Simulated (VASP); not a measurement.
# ScSi (R-3m) in VASP: further runs

The runs below take ScSi through electric field gradients, density of states, with r2SCAN+D3(BJ), vdW-DF-cx.

Program: VASP 6.6.1. These are calculated values, not measurements. Logs are shortened: lines on timing, memory, paths and dates and some standing lists are left out, and cuts for length are marked.

### 1 The undisturbed crystal

Symmetry: R-3m, No. 166, trigonal system. Conventional cell: a = 3.477 Å, b = 3.477 Å, c = 11.305 Å, α = 90.00°, β = 90.00°, γ = 120.00°. Sc (site symmetry -3m) is surrounded by 6 Si at 2.75 Å. Si (site symmetry -3m) is surrounded by 6 Sc at 2.75 Å.

The cell was built by a generator and needn't be a form met in nature.

### 2 Electric field gradients, r2SCAN+D3(BJ) (volume scaled by 1.15)

INCAR reads:

```
SYSTEM = ScSi
ALGO     = Normal         ! electronic algorithm
EDIFF    = 1E-8           ! SCF threshold, eV
ENCUT    = 250            ! plane-wave cutoff, eV
ISIF     = 2              ! what is computed and relaxed
ISMEAR   = -5             ! smearing method
IVDW     = 12             ! dispersion correction
LASPH    = .TRUE.         ! aspherical terms in the spheres
LCHARG   = .FALSE.        ! write CHGCAR
LEFG     = .TRUE.       
LMIXTAU  = .TRUE.       
LREAL    = .FALSE.        ! projectors in reciprocal space
LWAVE    = .FALSE.        ! write WAVECAR
METAGGA  = R2SCAN         ! meta-GGA
NELM     = 60             ! most SCF steps
PREC     = Accurate       ! precision mode
SIGMA    = 0.05           ! smearing width, eV
VDW_A1   = 0.49484001   
VDW_A2   = 5.73083694   
VDW_S6   = 1.0          
VDW_S8   = 0.78981345
```

KPOINTS reads:

```
k-points
0
G
  9 9 9
  0 0 0
```

POSCAR reads:

```
ScSi
1.0
    1.8212108616      1.0514765842      3.9481390330
   -1.8212108616      1.0514765842      3.9481390330
    0.0000000000     -2.1029531580      3.9481390330
Sc Si
1 1
Direct
    0.5000000000      0.5000000000      0.5000000000
    0.0000000000      0.0000000000      0.0000000000
```

Potentials or basis: VASP PAW PBE potentials, release 64 (Sc_sv, Si).

Started as:

```sh
cat potpaw_PBE.64/Sc_sv/POTCAR potpaw_PBE.64/Si/POTCAR > POTCAR
mpirun -np 1 vasp_std > vasp.out
```

OUTCAR:

```text
SYSTEM = ScSi
   EDIFF = 1E-8
   ENCUT = 250
   ISIF = 2
   ISMEAR = -5
   IVDW = 12
   LASPH = .TRUE.
   LREAL = .FALSE.
   METAGGA = R2SCAN
   NELM = 60
   PREC = Accurate
 IVDW          = 12

 ion  position               nearest neighbor table
   1  0.500  0.500  0.500-   2 2.88   2 2.88   2 2.88   2 2.88   2 2.88   2 2.88
   2  0.000  0.000  0.000-   1 2.88   1 2.88   1 2.88   1 2.88   1 2.88   1 2.88

  LATTYP: Found a trigonal (rhomboedric) cell.
 ALAT       =     4.4732777505
 COS(alpha) =     0.6684884000

  Lattice vectors:

 A1 = (   1.8212108616,   1.0514765842,   3.9481390330)
 A2 = (  -1.8212108616,   1.0514765842,   3.9481390330)
 A3 = (   0.0000000000,  -2.1029531580,   3.9481390330)

Analysis of symmetry for initial positions (statically):
=====================================================================
 Subroutine PRICEL returns:
 Original cell was already a primitive cell.

 Routine SETGRP: Setting up the symmetry group for a
 trigonal (rhombohedral) supercell.

 Subroutine GETGRP returns: Found 12 space group operations
 (whereof 12 operations were pure point group operations)
 out of a pool of 12 trial point group operations.

The static configuration has the point symmetry D_3d.

Analysis of symmetry for dynamics (positions and initial velocities):
=====================================================================
 Subroutine PRICEL returns:
 Original cell was already a primitive cell.

 Routine SETGRP: Setting up the symmetry group for a
 trigonal (rhombohedral) supercell.

 Subroutine GETGRP returns: Found 12 space group operations
 (whereof 12 operations were pure point group operations)
 out of a pool of 12 trial point group operations.

The dynamic configuration has the point symmetry D_3d.

 Subroutine INISYM returns: Found 12 space group operations
 (whereof 12 operations are pure point group operations),
 and found     1 'primitive' translations

----------------------------------------------------------------------------------------

                                     Primitive cell

  volume of cell :      45.3632

  direct lattice vectors                    reciprocal lattice vectors
     1.821210862  1.051476584  3.948139033     0.274542619  0.158507255  0.084427962
    -1.821210862  1.051476584  3.948139033    -0.274542619  0.158507255  0.084427962
     0.000000000 -2.102953158  3.948139033     0.000000000 -0.317014510  0.084427963

  length of vectors
     4.473277751  4.473277751  4.473277748     0.328064446  0.328064446  0.328064446

  position of ions in fractional coordinates (direct lattice)
     0.500000000  0.500000000  0.500000000
     0.000000000  0.000000000  0.000000000

  ion indices of the primitive-cell ions
   primitive index   ion index
                 1           1
                 2           2

----------------------------------------------------------------------------------------

 KPOINTS: k-points

Automatic generation of k-mesh.
 Grid dimensions read from file:
 generate k-points for:    9    9    9

 Generating k-lattice:

  Cartesian coordinates                     Fractional coordinates (reciprocal lattice)
     0.030504735  0.017611917  0.009380885     0.111111111  0.000000000 -0.000000000
    -0.030504735  0.017611917  0.009380885     0.000000000  0.111111111 -0.000000000
     0.000000000 -0.035223834  0.009380885    -0.000000000 -0.000000000  0.111111111

  Length of vectors
     0.036451605  0.036451605  0.036451605

  Shift w.r.t. Gamma in fractional coordinates (k-lattice)
     0.000000000  0.000000000  0.000000000

 TETIRR: Found    369 inequivalent tetrahedra from     4374

 Subroutine IBZKPT returns following result:
 ===========================================

 Found     85 irreducible k-points:

 Following reciprocal coordinates:
            Coordinates               Weight
  0.000000  0.000000  0.000000      1.000000
  0.111111  0.000000  0.000000      6.000000
  0.222222  0.000000 -0.000000      6.000000
  0.333333 -0.000000  0.000000      6.000000
  0.444444  0.000000 -0.000000      6.000000
  0.111111  0.111111  0.000000      6.000000
[... 16 lines left out ...]
 -0.333333  0.333333  0.000000      6.000000
  0.444444  0.444444 -0.000000      6.000000
 [... further k-points ...]
   k-points           NKPTS =     85   k-points in BZ     NKDIM =     85   number of bands    NBANDS=     11
   number of dos      NEDOS =    301   number of ions     NIONS =      2
   total plane-waves  NPLWV =  13824
   dimension x,y,z NGX =    24 NGY =   24 NGZ =   24
   dimension x,y,z NGXF=    48 NGYF=   48 NGZF=   48
   ions per type =               1   1
   NGX,Y,Z   is equivalent  to a cutoff of   8.92,  8.92,  8.92 a.u.
   NGXF,Y,Z  is equivalent  to a cutoff of  17.84, 17.84, 17.84 a.u.
 SYSTEM =  ScSi
   PREC   = accura    normal or accurate (medium, high low for compatibility)
   ISTART =      0    job   : 0-new  1-cont  2-samecut
   ICHARG =      2    charge: 1-file 2-atom 10-const
   ISPIN  =      1    spin polarized calculation?
   LNONCOLLINEAR =      F non collinear calculations
   LSORBIT =      F    spin-orbit coupling
   LASPH  =      T    aspherical Exc in radial PAW
   ENCUT  =  250.0 eV  18.37 Ry    4.29 a.u.   5.77  5.77  5.77*2*pi/ulx,y,z
   NELM   =     60;   NELMIN=  2; NELMDL= -5     # of ELM steps
   EDIFF  = 0.1E-07   stopping-criterion for ELM
   LREAL  =      F    real-space projection
   EDIFFG = 0.1E-06   stopping-criterion for IOM
   NSW    =      0    number of steps for IOM
   IBRION =     -1    ionic relax: 0-MD 1-quasi-New 2-CG
   NFREE  =      0    steps in history (QN), initial steepest desc. (CG)
   ISIF   =      2    stress and relaxation
   ISYM   =      2    0-nonsym 1-usesym 2-fastsym
   POTIM  = 0.5000    time-step for ionic-motion
   TEBEG  =    0.0;   TEEND  =   0.0 temperature during run
   PSTRESS=    0.0 pullay stress
   NELECT =      15.0000    total number of electrons
   NUPDOWN=      -1.0000    fix difference up-down
   EMIN   =  10.00;   EMAX   =-10.00  energy-range for DOS
   EFERMI =   0.00;   METHOD = LEGACY
   ISMEAR =    -5;   SIGMA  =   0.05  broadening in eV -4-tet -1-fermi 0-gaus
   EFERMI_NEDOS =   21; number of points for ismear=-14 and -15
   IALGO  =     38    algorithm
   IMIX   =      4    mixing-type and parameters
     AMIX     =   0.40;   BMIX     =  1.00
     AMIX_MAG =   1.60;   BMIX_MAG =  1.00
  volume/ion in A,a.u.               =      22.68       153.06
  Fermi-wavevector in a.u.,A,eV,Ry     =   1.132063  2.139290 17.436784  1.281567
  Thomas-Fermi vector in A             =   2.268764
   LORBIT       =      0    0 simple, 1 ext, 2 COOP (PROOUT), +10 PAW based schemes
   METAGGA = R2SCAN    functional components
   LHFCALC =     F    Hartree Fock is set to
   AEXX    =    0.0000 exact exchange contribution
   IVDW    =    12    specifies the selected vdW correction
   LEPSILON=     F    determine dielectric tensor
   LRPA    =     F    only Hartree local field effects (RPA)
 non-spin polarized calculation
 Fermi weights with tetrahedron method with Bloechl corrections
  energy-cutoff  :      250.00
  volume of cell :       45.36
 maximum number of plane-waves:       419
   NGX = 11   NGY = 11   NGZ = 11

 number of electron      15.0000005 magnetization

 Free energy of the ion-electron system (eV)
  ---------------------------------------------------
  ext. energy  EPLUGINS =         0.00000000
  ---------------------------------------------------
  free energy    TOTEN  =       -20.84980239 eV

  energy without entropy =      -20.84980239  energy(sigma->0) =      -20.84980239

 E-fermi :   4.4394     XC(G=0): -10.3191

 val. band max:        4.4436517474   @ k =  -0.3333   0.1111   0.1111
 cond. band min:       4.4115931854   @ k =   0.0000   0.0000   0.0000
 fundamental gap:     -0.0320585620
 Fermi energy:         4.4393885609

 k-point     1 :       0.0000    0.0000    0.0000
  band No.  band energies     occupation
      1     -47.4179      2.00000
      2     -25.0586      2.00000
      3     -25.0244      2.00000
      4     -25.0244      2.00000
      5      -4.9417      2.00000
      6       4.3603      2.00000
      7       4.4116      0.01758
      8       5.8912      0.00000
      9       5.8912      0.00000
     10       6.4194      0.00000
     11       6.4194      0.00000

 k-point     2 :       0.1111    0.0000    0.0000
  band No.  band energies     occupation
      1     -47.4157      2.00000
      2     -25.0574      2.00000
      3     -25.0372      2.00000
      4     -25.0273      2.00000
      5      -4.7458      2.00000
      6       3.8631      2.00000
      7       4.6769      0.06140
      8       5.6900      0.00000
      9       5.8309      0.00000
     10       6.1472      0.00000
     11       6.3834      0.00000

 k-point     3 :       0.2222    0.0000   -0.0000
  band No.  band energies     occupation
      1     -47.4124      2.00000
      2     -25.0699      2.00000
      3     -25.0541      2.00000
      4     -25.0346      2.00000
      5      -4.1770      2.00000
      6       3.2490      2.00000
      7       3.9519      2.13638
      8       5.1486      0.00000
      9       5.3353      0.00000
     10       6.4744      0.00000
     11       6.5184      0.00000
[... 267 lines left out ...]
 k-point    23 :      -0.3333    0.3333    0.0000
  band No.  band energies     occupation
      1     -47.4038      2.00000
      2     -25.1003      2.00000
      3     -25.0980      2.00000
      4     -25.0494      2.00000
      5      -1.9611      2.00000
      6       1.7305      2.00000
      7       2.2257      2.00000
      8       2.9509      2.00000
      9       6.0930      0.00000
     10       7.0836      0.00000
     11       7.2987      0.00000

 k-point    24 :       0.4444    0.4444   -0.0000
  band No.  band energies     occupation
      1     -47.4052      2.00000
      2     -25.1266      2.00000
      3     -25.0552      2.00000
      4     -25.0508      2.00000
      5      -2.5578      2.00000
      6       1.4971      2.00000
      7       3.5465      2.00000
      8       4.1832      1.91932
      9       5.8718      0.00000
     10       6.4660      0.00000
     11       6.5309      0.00000

 [... further k-points ...]

------------------------ aborting loop because EDIFF is reached ----------------------------------------

 Edisp (eV)   -0.32462

 E8    (eV) :    -0.1162

  FORCE on cell =-STRESS in cart. coord.  units (eV):
  Direction    XX          YY          ZZ          XY          YZ          ZX
  --------------------------------------------------------------------------------------
  -------------------------------------------------------------------------------------
  Total      -2.57330    -2.57330    -3.84424     0.00000    -0.00000    -0.00000
  in kB     -90.88615   -90.88615  -135.77424     0.00000    -0.00000    -0.00000
  external pressure =     -105.85 kB  Pullay stress =        0.00 kB

 VOLUME and BASIS-vectors are now :
 -----------------------------------------------------------------------------
  energy-cutoff  :      250.00
  volume of cell :       45.36
      direct lattice vectors                 reciprocal lattice vectors
     1.821210862  1.051476584  3.948139033     0.274542619  0.158507255  0.084427962
    -1.821210862  1.051476584  3.948139033    -0.274542619  0.158507255  0.084427962
     0.000000000 -2.102953158  3.948139033     0.000000000 -0.317014510  0.084427963

 POSITION                                       TOTAL-FORCE (eV/Angst)
 -----------------------------------------------------------------------------------
      0.00000      0.00000      5.92221         0.000000     -0.000000     -0.000000
      0.00000      0.00000      0.00000         0.000000      0.000000      0.000000
 -----------------------------------------------------------------------------------
    total drift:                               -0.000000      0.000000      0.000000

  FREE ENERGIE OF THE ION-ELECTRON SYSTEM (eV)
  ---------------------------------------------------
  free  energy   TOTEN  =       -21.1744227769 eV

  energy  without entropy=      -21.1744227769  energy(sigma->0) =      -21.17442278

 Electric field gradients (V/A^2)
---------------------------------------------------------------------
 ion       V_xx      V_yy      V_zz      V_xy      V_xz      V_yz
---------------------------------------------------------------------
   1       2.127     2.127    -4.253     0.000     0.000    -0.000
   2      28.604    28.604   -57.207    -0.000     0.000    -0.000
---------------------------------------------------------------------

 Electric field gradients after diagonalization (V/A^2)
 (convention: |V_zz| > |V_xx| > |V_yy|)
----------------------------------------------------------------------
 ion       V_xx      V_yy      V_zz     asymmetry (V_yy - V_xx)/ V_zz
----------------------------------------------------------------------
   1       2.127     2.127    -4.253       0.000
   2      28.604    28.604   -57.207       0.000
----------------------------------------------------------------------

           NMR quadrupolar parameters

 Cq : quadrupolar parameter    Cq=e*Q*V_zz/h
 eta: asymmetry parameters     (V_yy - V_xx)/ V_zz
 Q  : nuclear electric quadrupole moment in mb (millibarn)
----------------------------------------------------------------------
 ion       Cq(MHz)       eta       Q (mb)
----------------------------------------------------------------------
   1      -0.010       0.000       1.000
   2      -0.138       0.000       1.000
----------------------------------------------------------------------
```

It took 3.1 min on 1 thread of AMD EPYC 7R43 (Zen 3), shared host; peak memory 0.12 GiB.

These settings aren't checked as converged (typed here: ENCUT = 250): the numbers below hold their error.

Results:

* Free energy: -21.1744 eV
* Band gap on the k mesh: none (metal or under the smearing width)
* Dispersion energy per atom: -0.162 eV

Caveat: the cutoff is under 1.25 times the usual one of these potentials, so pressure, stress and relaxed cells hold a basis-set (Pulay) error; the PAW data sets were made with another functional, which shifts forces and pressure a little; pairwise dispersion overbinds metals, which lowers pressure and volume; tetrahedron occupations give inexact forces and stress in metals.

### 3 Density of states, vdW-DF-cx (atoms moved at random, drawn with an rms of 0.15 Å)

run.py reads:

```python
from ase import Atoms
from ase.calculators.vasp import Vasp
from ase.dft.dos import DOS

atoms = Atoms(
    ['Sc', 'Si'],
    cell=[[1.73831156, 1.00361465, 3.76842455], [-1.73831156, 1.00361465, 3.76842455], [0.0, -2.00722929, 3.76842455]],
    scaled_positions=[[0.539465, 0.528681, 0.460478], [0.022141, 0.041545, -0.06915]],
    pbc=True,
)
calc = Vasp(
    directory='calc',
    xc='vdw-df-cx',
    pp='PBE',
    setups='recommended',
    prec='Single',
    encut=520,
    ediff=1e-05,
    ismear=0,
    sigma=0.01,
    lreal=False,
    lasph=True,
    nelm=100,
    algo='Fast',
    isif=2,
    lwave=False,
    lcharg=False,
    lmaxmix=4,
    lorbit=11,
    kpts=[9, 9, 9],
    gamma=True,
    nbands=14,
)
atoms.calc = calc

print('energy (eV):', atoms.get_potential_energy())
print('free energy (eV):', atoms.get_potential_energy(force_consistent=True))
print('forces (eV/A):')
print(atoms.get_forces())
print('stress (eV/A^3, Voigt):', atoms.get_stress())
print('Fermi level (eV):', calc.get_fermi_level())
dos = DOS(calc, width=0.2, window=(-10, 10), npts=201)
print('E - E_F (eV), DOS (1/eV)')
for e, g in zip(dos.get_energies(), dos.get_dos()):
    print(f'{e:8.3f} {g:10.4f}')
```

Potentials or basis: VASP PAW PBE potentials, release 64 (Sc_sv, Si).

Started as:

```sh
python run.py
```

Wall time 5.9 min (1 thread of AMD EPYC 7R43 (Zen 3), shared host); peak memory 0.34 GiB.

These settings aren't checked as converged (typed here: PREC = Single; EDIFF = 1e-05; ALGO = Fast): the numbers below hold their error.

What came out:

```yaml
Free_energy: -8.9929 eV
Pressure: -1.3 GPa
Largest_force: 1.264 eV/Å
Band_gap_on_the_k_mesh: none (metal or under the smearing width)
Valence_electrons_inside_the_program's_atomic_spheres: Sc 9.47; Si 1.67
```

Caveat: the PAW data sets were made with another functional, which shifts forces and pressure a little.

### 4 The reference run

An earlier run on the cell as given: functional PBE; potentials or basis VASP PAW PBE potentials, release 64 (Sc_sv, Si); cutoff 520 eV; k mesh 9 × 9 × 9; occupations fermi-dirac, width 0.05 eV; no spin polarisation.

* Pressure: -0.2 GPa
* Band gap on the k mesh: none (metal or under the smearing width)
